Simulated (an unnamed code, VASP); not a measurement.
## Si53PN72 (P_Si) in two plane-wave programs

One calculation is typed for both programs; each brings its own data sets. How far apart do they land? The cell is taken from a series of runs on this material, whose earlier steps may have relaxed, scaled, displaced or heated it; both programs get it as it stands.

Program: the unnamed code. Level of theory: plane waves, with VASP 6.6.1 beside it; PBEsol. Results are calculated unless marked as measured.

### Step 1. The starting structure

The cell holds 126 atoms: 53 Si, 72 N and 1 P. Cell: a = 13.206 Å, b = 13.206 Å, c = 8.731 Å, α = 90.0°, β = 90.0°, γ = 120.0°. It derives from Si3N4 (Si3N4 (P6_3/m)). Nearest the centre at fractional (0.353, 0.473, 0.583): P126 at 0.16 Å, N84 at 1.62 Å, N79 at 1.66 Å, N88 at 1.82 Å, N112 at 1.82 Å, Si2 at 2.95 Å, Si37 at 2.96 Å, Si27 at 2.97 Å.

### Step 2. The unnamed code: single point, PBEsol

The unnamed code runs on its PAW soft_1 files.

A single point takes one fixed geometry, so differences don't come from the geometry; what else differs is listed under the comparison.

File input.yaml:

```yaml
crystal:
  checkpoint: "../q0_M1.relax.run"
  host: checkpoint
basis:
  ecutwfc: 420
  xc_grid: 2
hamiltonian:
  xc: pbesol
  pseudopotentials: { kind: paw, paw: { folder: soft_1 }, xc_functional: pbe }
kpoints:
  mp_grid: { grid: [2, 2, 2], shift: [0.5, 0.5, 0.5] }
magnetization:
  spin_polarized: true
  initial_magnetization: 1
  spin_locking: { lock_magnetization: hard }
scf:
  occupations: { method: fermi_dirac, width: 0.01 }
  max_iter: 80
output:
  forces: true
  eigenvalues: true
  charged_corrections:
    epsilon: [4.29, 4.29, 4.37]
    static_epsilon: [8.29, 8.29, 8.25]
    defect_position: [0.352834, 0.473222, 0.583333]
  eigenstates: { localisation: true }
  populations: true
  efg: {}
checkpoint:
  read: "../q0_M1.relax.run"
  write: "../q0_M1.point.run"
  compress: false
  write_wavefunctions: false
  write_every: 100000
```

On the command line:

```
$ dft run input.yaml --threads 8 --pin off --max-ram 22609MiB --backend cpu --events-out ev --progress --plain --runs-dir out
```

Numbers of over 12 decimals in the logs are rounded to 6 here.

The log of the run:

```text
crystal.checkpoint: the structure is that of <dir>, a `relax` run, at its step 16: its result, under pbesol at a charge of 0 e; 126 atoms read, 0 with a starting moment; crystal.structure_sha256 for this input is
Engine: dft, aarch64-unknown-linux-gnu
Pseudopotentials: kind: paw
Pseudopotential: Si, paw, valence charge 4, recommended cutoff 420 eV (normal), soft_1/Si.paw
Pseudopotential: N, paw, valence charge 5, recommended cutoff 420 eV (normal), soft_1/N.paw
Pseudopotential: P, paw, valence charge 5, recommended cutoff 420 eV (normal), soft_1/P.paw
Functional definition: PBEsol
  exchange = pbesol_x
  correlation = pbesol_c
Crystal: 126 atoms, lattice volume = 1318.628 Å³
Basis set: ecut = 420 eV, 25805 PW (Γ), exchange–correlation on 180×180×120 points (8 copies of the dense FFT grid, shifted against one another)
Bands: 415, of which v1, the nominal top of the filled ones, is band 289 counted from 1 (288 counted from 0)
Symmetry: 1 space group operations
Space group: P1 (ITA 1), of the structure as read, at distance tolerance 1.1e-4 Å
Magnetic group: BNS 1.1 (UNI 1), of the structure as read, at distance tolerance 1.1e-4 Å
k-points: 4 of 8 (time reversal used)
Non-local potential: Si, projectors of the file, l = 0: 2, l = 1: 2, l = 2: 1
Non-local potential: N, projectors of the file, l = 0: 2, l = 1: 2, l = 2: 1
Non-local potential: P, projectors of the file, l = 0: 2, l = 1: 2, l = 2: 1
PAW form: soft (Blöchl's): semilocal exchange-correlation on the pseudo side does not see the compensation charge
PAW frozen core: Si, regenerated for the run's functional, and the local potential with it (the file was generated under x = pbe(κ = 0.804, μ = 0.219515), c = pbe(β = 0.066725))
PAW frozen core: N, regenerated for the run's functional, and the local potential with it (the file was generated under x = pbe(κ = 0.804, μ = 0.219515), c = pbe(β = 0.066725))
PAW frozen core: P, regenerated for the run's functional, and the local potential with it (the file was generated under x = pbe(κ = 0.804, μ = 0.219515), c = pbe(β = 0.066725))
PAW one-centre angular grid: Si, 110 points (default); XC on 64 Gauss nodes
PAW one-centre angular grid: N, 110 points (default); XC on 64 Gauss nodes
PAW one-centre angular grid: P, 110 points (default); XC on 64 Gauss nodes
Initial density: read from a saved state, or passed on in memory by an earlier SCF of this step, an earlier step, the calling program or the single point that the run made first
Starting moments: Σ|m| = 1 μB on 126 of 126 sites; this step starts from the density that it was given
Initial wavefunctions: pseudopotential atomic-orbital guess — the wavefunctions supplied were not used: k-point sampling differs
Functional: x = pbesol(κ = 0.804, μ = 0.123457), c = pbesol(β = 0.046)
iter 1 solved again at ethr=1.53e-7 eV; its pass at ethr=3.10e-3 eV (dr2=8.80e-4 eV) is discarded
SCF iter   1: F=—  HF=-61078.332098 eV  |F-HF|=—  |Δ(HF+E_count)|=         —  Δρ=2.38e-5 (↑2.38e-5 ↓1.38e-5)  dr2=1.51e-5  dr2_m=1.11e-6  M=1.000 μB ∫|m|=1.059 μB  β_m=0.30  ethr=1.53e-7  ⟨swp⟩=8.5  Hψ=31108  notcnv=0  defer=4
preconditioner: auto → Resta (q_TF=auto, 2.377 Å⁻¹)  ε∞=4.0  [insulator: Δε(μ)=1.093 eV  Ē_g=14.151 eV  σ=0.010 eV  W_gap=1.00  n_scr=282 (ndim 8)  ℏωp=24.6 eV  f_vac=0.035  D(μ)=0.00/eV (n_scr^D=0)  ε∞_Penn≈4.0]
spin=Collinear: Resta preconditioning applied to the charge; magnetization (m = ρ↑ − ρ↓) channel mixes plain (no charge-response kernel on spin).
SCF iter   2: F=—  HF=-61078.331610 eV  |F-HF|=—  |Δ(HF+E_count)|=   4.88e-4  Δρ=1.62e-5 (↑1.62e-5 ↓9.48e-6)  dr2=6.30e-6  dr2_m=5.71e-7  M=1.000 μB ∫|m|=1.059 μB  β_m=0.56  ethr=2.62e-9  ⟨swp⟩=2.0  Hψ=4809  notcnv=0
SCF iter   3: F=—  HF=-61078.331610 eV  |F-HF|=—  |Δ(HF+E_count)|=   4.96e-8  Δρ=3.44e-6 (↑3.44e-6 ↓2.29e-6)  dr2=3.23e-7  dr2_m=3.55e-8  M=1.000 μB ∫|m|=1.059 μB  β_m=0.62  ethr=1.09e-9  ⟨swp⟩=2.8  Hψ=5364  notcnv=0
SCF iter   4: F=—  HF=-61078.331610 eV  |F-HF|=—  |Δ(HF+E_count)|=   4.20e-8  Δρ=8.97e-7 (↑7.97e-7 ↓8.97e-7)  dr2=3.67e-8  dr2_m=1.91e-9  M=1.000 μB ∫|m|=1.059 μB  β_m=0.77  ethr=1.73e-11  ⟨swp⟩=11.2  Hψ=14179  notcnv=0
SCF iter   5: F=-61078.331610 eV  HF=-61078.331610 eV  |F-HF|=2.10e-9  |Δ(HF+E_count)|=   1.43e-8  Δρ=2.68e-7 (↑2.68e-7 ↓2.43e-7)  dr2=4.06e-9  dr2_m=6.34e-11  M=1.000 μB ∫|m|=1.059 μB  ethr=6.36e-12  ⟨swp⟩=3.8  Hψ=7535  notcnv=0
SCF 1 converged in 5 iterations: F = -61078.331610 eV  dr2 = 4.06e-9
  greatest PAW one-centre occupation: 0.809 electrons in one spin orbital (limit 2), on the N atom at site 112 (counted from 0), in its partial waves of l = 0
SCF converged after 5 iterations
Magnetization: 1.0000 μB (289.0000 up, 288.0000 down)
Absolute magnetization: 1.0620 μB (∫|ρ↑−ρ↓|, with the PAW one-centre terms)
Spin contamination: 0.0021 ħ² per cell (⟨S²⟩ above its minimum at these occupations)
[...]
k-point 3 ↓: bands = [... 285 lower, 7.7234, 7.9811, 7.9929, 12.2012, 12.4867, 12.7054, 12.7535, 12.7774, ... 122 higher]
--- Löwdin populations: 126 sites ---
  site symbol       q [e]    m [muB]
     0     Si      2.6457     0.0003
     1     Si      2.6620     0.0458
     2     Si      2.6445     0.0001
     3     Si      2.6443     0.0001
     4     Si      2.6397     0.0017
     5     Si      2.6433     0.0002
     6     Si      2.6381     0.0019
     7     Si      2.6447     0.0000
     8     Si      2.6462     0.0002
     9     Si      2.6447     0.0009
    10     Si      2.6448     0.0003
    11     Si      2.6458     0.0002
    12     Si      2.6457     0.0002
    13     Si      2.6455     0.0003
    14     Si      2.6449     0.0003
    15     Si      2.6451     0.0000
    16     Si      2.6444     0.0000
    17     Si      2.6422     0.0002
    18      N      5.9090     0.0001
    19      N      5.9130     0.0002
    20      N      5.9100     0.0001
    21      N      5.9161     0.0008
    22      N      5.9098     0.0000
    23      N      5.9095    -0.0001
[...]
118      N      5.9003     0.0001
   119      N      5.9016     0.0000
   120      N      5.9006     0.0006
   121      N      5.9014     0.0000
   122      N      5.9017     0.0002
   123      N      5.9014     0.0001
   124      N      5.9008    -0.0002
   125      N      5.9009     0.0001
  spilling = 0.014269 (of n_electrons = 577.000000)
```

The job ended after 4.7 min (8 threads of Arm Neoverse V2, shared host; peak memory 16 GiB).

The column dr2 measures how far the density is from self-consistency, as an energy; F and HF (Harris–Foulkes) agree once it is small.

### Step 3. VASP: single point, PBEsol

The same cell, functional, mesh and smearing now go to VASP, with its own data sets.

Lines of VASP's logs that name or quote its potential files are left out.

File INCAR:

```
SYSTEM = Si53PN72
PREC = Accurate
ENCUT = 520
EDIFF = 1E-06
NELM = 200
ISMEAR = -1
SIGMA = 0.01
LREAL = Auto
ALGO = Normal
GGA = PS
NBANDS = 384
ISPIN = 2
MAGMOM = 0 0.01 0 0 0 0 0 0 0 0 0 0 0 0 0 0 0 0 0 0 0 0 0 0 0 -0 0.01 0 0 0 0 0 0 0 0 0 0.01 0 0 0 0 0 0 -0 0 0 0 0 0 0 0 0 0 0 -0 0 0 0 -0 0 -0 0 0 0.01 0 0 0 0 -0 0 0 -0 -0 -0 0 -0 0 0 0.01 0 0 0 -0 0 0 -0 0 0.1 0 0 -0 -0 0 0 0 0 0 0 0 0.01 0 0 -0 0 0 0 -0 0 -0 0 0 0.1 0 0 -0 -0 -0 0 0 0 0 0 0 -0 0 0.12
LORBIT = 11
LWAVE = .FALSE.
LCHARG = .FALSE.
ISIF = 2
ISYM = 0
NUPDOWN = 1
LASPH = .TRUE.
GGA_COMPAT = .FALSE.
KPAR = 4
```

File POSCAR:

```
Si53PN72
1.0
   11.4366858822      6.6029736727      0.0000000000
  -11.4366858822      6.6029736727      0.0000000000
    0.0000000000      0.0000000000      8.7307673276
Si N P
53 72 1
Direct
    0.0191129958      0.8064045637      0.2506636348
    0.3486865765      0.4716200708      0.2450242733
[... 7 atom lines left out ...]
    0.1928205050      0.2125125529      0.2499600258
[... 3 atom lines left out ...]
    0.4529708276      0.3138292536      0.2500516297
[... 7 atom lines left out ...]
    0.5439085833      0.6847221821      0.4159071562
[... 1 atom line left out ...]
    0.1433740159      0.4537391735      0.4176381510
[... 2 atom lines left out ...]
    0.1941536835      0.2155815113      0.5836020871
    0.5263540993      0.8788952534      0.5836170447
[... 1 atom line left out ...]
    0.1213977107      0.6471566259      0.5836137415
    0.4548216932      0.3148660601      0.5836079658
[... 2 atom lines left out ...]
    0.6476089213      0.5262308987      0.4167537600
    0.9805630996      0.1935236521      0.4172656097
[... 1 atom line left out ...]
    0.3486897646      0.4716275419      0.9222126678
[... 2 atom lines left out ...]
    0.5439061162      0.6847292224      0.7513046753
[... 1 atom line left out ...]
    0.1433809548      0.4537452315      0.7495570081
[... 2 atom lines left out ...]
    0.1928211103      0.2125161336      0.9172550707
[... 3 atom lines left out ...]
    0.4529735236      0.3138306261      0.9171665967
[... 2 atom lines left out ...]
    0.6476028089      0.5262342641      0.7504393362
    0.9805639271      0.1935255828      0.7499266272
[... 1 atom line left out ...]
    0.3324773205      0.3330096710      0.2498920763
[... 4 atom lines left out ...]
    0.2090006238      0.4518753385      0.2473816000
[... 3 atom lines left out ...]
    0.4231113239      0.5463666376      0.0836186796
[... 5 atom lines left out ...]
    0.5447159750      0.7579775518      0.2496635073
[... 5 atom lines left out ...]
    0.5763591188      0.4525882586      0.2504393146
[... 2 atom lines left out ...]
    0.3358208179      0.3399555784      0.5836130273
[... 1 atom line left out ...]
    0.0020569796      0.3343121687      0.4198360849
[... 1 atom line left out ...]
    0.6644754445      0.6649927697      0.4170909654
    0.2235811389      0.4586376849      0.5835976951
[... 3 atom lines left out ...]
    0.4148170991      0.5501532559      0.4049485758
[... 1 atom line left out ...]
    0.1255398019      0.5762584197      0.4176181249
    0.4546263701      0.2427476889      0.4171698612
[... 1 atom line left out ...]
    0.2117768950      0.0929687554      0.5836007926
    0.5412911755      0.7549536997      0.5836057712
[... 1 atom line left out ...]
    0.1203828691      0.2110516525      0.4170653303
[... 3 atom lines left out ...]
    0.5788486536      0.4517601287      0.5835948548
[... 2 atom lines left out ...]
    0.3324795255      0.3330147771      0.9173592373
[... 1 atom line left out ...]
    0.0020639982      0.3343154390      0.7473145109
[... 1 atom line left out ...]
    0.6644677757      0.6649951530      0.7500741362
    0.2090042799      0.4518838853      0.9198201940
[... 3 atom lines left out ...]
    0.4148090711      0.5501632605      0.7622972739
[... 1 atom line left out ...]
    0.1255432075      0.5762622047      0.7495970350
    0.4546331999      0.2427519925      0.7500394974
[... 2 atom lines left out ...]
    0.5447252768      0.7579884459      0.9175569333
[... 1 atom line left out ...]
    0.1203886027      0.2110579689      0.7501415470
[... 3 atom lines left out ...]
    0.5763651494      0.4525886309      0.9167589637
[... 1 atom line left out ...]
    0.3664858694      0.4814604868      0.5836131902
```

File KPOINTS:

```
Points of the shifted mesh
8
Reciprocal
 0.2500000000  0.2500000000  0.2500000000 1
 0.2500000000  0.2500000000  0.7500000000 1
 0.2500000000  0.7500000000  0.2500000000 1
 0.2500000000  0.7500000000  0.7500000000 1
 0.7500000000  0.2500000000  0.2500000000 1
 0.7500000000  0.2500000000  0.7500000000 1
 0.7500000000  0.7500000000  0.2500000000 1
 0.7500000000  0.7500000000  0.7500000000 1
```

The projector-augmented-wave data sets are Si, N and P (PBE family, release 64).

On the command line:

```
$ mpirun -np 16 vasp_std
```

The log of the run:

```text
[banner, memory and clock lines left out]
running   16 mpi-ranks, on    1 nodes
[...]
|                                                                             |
|           W    W    AA    RRRRR   N    N  II  N    N   GGGG   !!!           |
|           W    W   A  A   R    R  NN   N  II  NN   N  G    G  !!!           |
|           W    W  A    A  R    R  N N  N  II  N N  N  G       !!!           |
|           W WW W  AAAAAA  RRRRR   N  N N  II  N  N N  G  GGG   !            |
|           WW  WW  A    A  R   R   N   NN  II  N   NN  G    G                |
|           W    W  A    A  R    R  N    N  II  N    N   GGGG   !!!           |
|                                                                             |
|     For optimal performance we recommend to set                             |
|       NCORE = 2 up to number-of-cores-per-socket                            |
|     NCORE specifies how many cores store one orbital (NPAR=cpu/NCORE).      |
|     This setting can greatly improve the performance of VASP for DFT.       |
[...]
|                                                                             |
|     You enforced a specific xc type in the INCAR file but a different       |
|     [... a line on the potential file left out ...]
|     I HOPE YOU KNOW WHAT YOU ARE DOING!                                     |
|                                                                             |

 LDA part: xc-table for (Slater+PW92), standard interpolation
 POSCAR, INCAR and KPOINTS ok, starting setup
[...]
entering main loop
       N       E                     dE             d eps       ncg     rms          rms(c)
DAV:   1     0.270657024752E+04    0.27066E+04   -0.28491E+05 12368   0.139E+03
DAV:   2    -0.950721577687E+03   -0.36573E+04   -0.35095E+04 15048   0.299E+02
DAV:   3    -0.121395671891E+04   -0.26324E+03   -0.26093E+03 15000   0.821E+01
DAV:   4    -0.121992491603E+04   -0.59682E+01   -0.59383E+01 15464   0.126E+01
[...]
DAV:  16    -0.107896323252E+04   -0.38115E-04   -0.25728E-05 14296   0.718E-03    0.744E-03
DAV:  17    -0.107896324269E+04   -0.10167E-04   -0.13527E-05 13728   0.521E-03    0.351E-03
DAV:  18    -0.107896324318E+04   -0.49607E-06   -0.10216E-06 10416   0.189E-03
   1 F= -.10789632E+04 E0= -.10789632E+04  d E =-.344865E-11  mag=     1.0000
```

OUTCAR, selected parts (step 3):

```text
 magnetization (x)
# of ion       s       p       d       tot
------------------------------------------
    1        0.000   0.000   0.000   0.000
    2        0.009   0.016   0.000   0.025
    3        0.000   0.000   0.000   0.000
    4        0.000   0.000   0.000   0.000
    5        0.001   0.001   0.000   0.002
    6        0.000   0.000   0.000   0.000
[...]
124       -0.000  -0.000   0.000  -0.000
  125        0.000   0.000   0.000   0.000
  126        0.089   0.115   0.000   0.204
--------------------------------------------------
tot          0.186   0.340   0.000   0.526
```

The run ends at a pressure of 0.24 GPa, with forces up to 0.046 eV/Å.

### Step 4. Differences

Known differences besides the potentials themselves: VASP starts from the moments at which the unnamed code ended; the cutoff is 420 eV in the unnamed code and 520 eV in VASP (PREC = Accurate, projectors in real space); the unnamed code makes its cores anew for this functional, VASP keeps those of its PBE data sets; site moments are counted in spheres of each program's own size. Total energies have different zeros and are not compared.

Compared:

```tsv
quantity	unnamed code	VASP	difference
total moment, fixed by the input (μB)	1.00	1.00	0.00
moment on P126 (μB)	0.12	0.20	-0.08
moment on N88 (μB)	0.10	0.10	0.00
moment on N112 (μB)	0.10	0.10	0.00
```

The largest component of a force difference here is 39 meV/Å.

### Step 5. Outcome

```yaml
difference_in_moment_on_p126_single_point_pbesol: -0.079 μB
```

The difference in moment on P126 is -0.079 μB (single point, PBEsol). Such differences can come from data sets, numerical settings and the points named under the comparisons, not from the functional's error against experiment.

[Lines on the potential files, build, host, timing and source positions are cut from VASP's logs without a mark.]

[Logs are printed without paths, hosts, clocks, repeated set-up lines and the standing remarks that a program may print on its own settings, such as how far it seeks lower states.]

[Hosts, paths, dates, database ids (printed as entryN), source tags and the programs' standing remarks are cut or masked in the printed files.]

[VASP runs that did not converge can be left out without a line of their own.]
